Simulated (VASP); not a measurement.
This VASP 6.6.1 run on NaF (Villiaumite) needs a look.

INCAR

```
  ALGO = Normal
  EDIFF = 0.1
  ENCUT = 520
  GGA = CA
  IBRION = 0
  ISMEAR = 0
  ISYM = 0
  KPAR = 2
  LASPH = T
  LCHARG = F
  LREAL = F
  LWAVE = F
  NSW = 9
  POTIM = 1
  PREC = Accurate
  SIGMA = 0.03
  SMASS = -2
```

KPOINTS

```
Automatic mesh
0
Gamma
  6 6 6
  0 0 0
```

The input POSCAR:

```
NaF
1.0
    0.0000000000      2.3200000000      2.3200000000
    2.3200000000      0.0000000000      2.3200000000
    2.3200000000      2.3200000000      0.0000000000
Na F
1 1
Direct
   -0.0045040324     -0.0045040324     -0.0045040324
    0.5054502826      0.5054502826      0.5054502826

    0.0052246776   0.0052246776   0.0052246776
   -0.0063223278  -0.0063223278  -0.0063223278
```

Potentials or basis: VASP PAW LDA potentials, release 64 (Na_pv, F).

Command:

```console
$ cat potpaw_LDA.64/Na_pv/POTCAR potpaw_LDA.64/F/POTCAR > POTCAR
$ mpirun -np 2 vasp_std > vasp.out
```

OUTCAR:

```text
EDIFF = 0.1
   ENCUT = 520
   GGA = CA
   IBRION = 0
   ISMEAR = 0
   ISYM = 0
   LASPH = T
   LREAL = F
   NSW = 9
   POTIM = 1
   PREC = Accurate

 Found    112 irreducible k-points:

 Following reciprocal coordinates:
            Coordinates               Weight
  0.000000  0.000000  0.000000      1.000000
  0.166667  0.000000  0.000000      2.000000
  0.000000  0.166667  0.000000      2.000000
  0.000000  0.000000  0.166667      2.000000
  0.166667  0.166667  0.166667      2.000000
  0.333333  0.000000  0.000000      2.000000
   k-points           NKPTS =    112   k-points in BZ     NKDIM =    112   number of bands    NBANDS=     11
[... 1 line left out ...]
   total plane-waves  NPLWV =  13824
[... 388 lines left out ...]
  ---------------------------------------------------
  ext. energy  EPLUGINS =         0.00000000
  ---------------------------------------------------
  free energy    TOTEN  =        -9.29665437 eV

  energy without entropy =       -9.29665437  energy(sigma->0) =       -9.29665437

 E-fermi :  -2.3812     XC(G=0):  -9.9215

 val. band max:       -2.5248741315   @ k =   0.0000   0.0000   0.0000
 cond. band min:       3.4063970642   @ k =   0.0000   0.0000   0.0000
[... 1 line left out ...]
 Fermi energy:        -2.3812123310

[... 84 lines left out ...]
 [... further k-points ...]

------------------------ aborting loop because EDIFF is reached ----------------------------------------

 VOLUME and BASIS-vectors are now :
 -----------------------------------------------------------------------------
  energy-cutoff  :      520.00
  volume of cell :       24.97
      direct lattice vectors                 reciprocal lattice vectors
     0.000000000  2.320000000  2.320000000    -0.215517241  0.215517241  0.215517241
     2.320000000  0.000000000  2.320000000     0.215517241 -0.215517241  0.215517241
     2.320000000  2.320000000  0.000000000     0.215517241  0.215517241 -0.215517241
[... 14 lines left out ...]
  ENERGY OF THE ELECTRON-ION-THERMOSTAT SYSTEM (eV)
  ---------------------------------------------------
% ion-electron   TOTEN  =        -9.296654  see above
  kinetic energy EKIN   =         0.215621
  kin. lattice  EKIN_LAT=         0.000000  (temperature 1668.11 K)
  nose potential ES     =         0.000000
  nose kinetic   EPS    =         0.000000
  ---------------------------------------------------
  total energy   ETOTAL =        -9.081034 eV
```

On the terminal:

```text
POSCAR found type information on POSCAR NaF
 POSCAR found :  2 types and       2 ions
 scaLAPACK will be used
 LDA part: xc-table for (Slater(with rela. corr.)+CA(PZ))
 , standard interpolation
 POSCAR, INCAR and KPOINTS ok, starting setup
 FFT: planning ... GRIDC
 FFT: planning ... GRID_SOFT
 FFT: planning ... GRID
 WAVECAR not read
 entering main loop
 bond charge predicted
 bond charge predicted
 prediction of wavefunctions
 positions are collinear
 bond charge predicted
 prediction of wavefunctions
 positions are collinear
 bond charge predicted
 prediction of wavefunctions
 positions are collinear
 bond charge predicted
 prediction of wavefunctions
 positions are collinear
 bond charge predicted
 prediction of wavefunctions
 positions are collinear
 bond charge predicted
 prediction of wavefunctions
 positions are collinear
 bond charge predicted
 prediction of wavefunctions
 positions are collinear
 bond charge predicted
 prediction of wavefunctions
 wavefunctions rotated
```

Problem. How did it end, and where is the flaw?

Solution. The calculation finished and met its thresholds. The input holds a flaw that was put in on purpose: electronic threshold far too loose (EDIFF = 0.1; NELMIN = left out). The program doesn't stop on it, so the numbers can't be trusted though the run ends normally.

A sound run on the same cell differs in these lines of the main input:
```diff
@@ -2 +2 @@
-  EDIFF = 0.1
+  EDIFF = 1E-7
@@ -12,0 +13 @@
+  NELMIN = 4
```

Timing: of two timed runs behind this (inputs of 2 atoms), the shorter took 8.2 s of wall time and the longer 30 s, on 2 MPI ranks of AMD EPYC 9R45 (Zen 5). The hosts were shared with other jobs, which can slow a run.
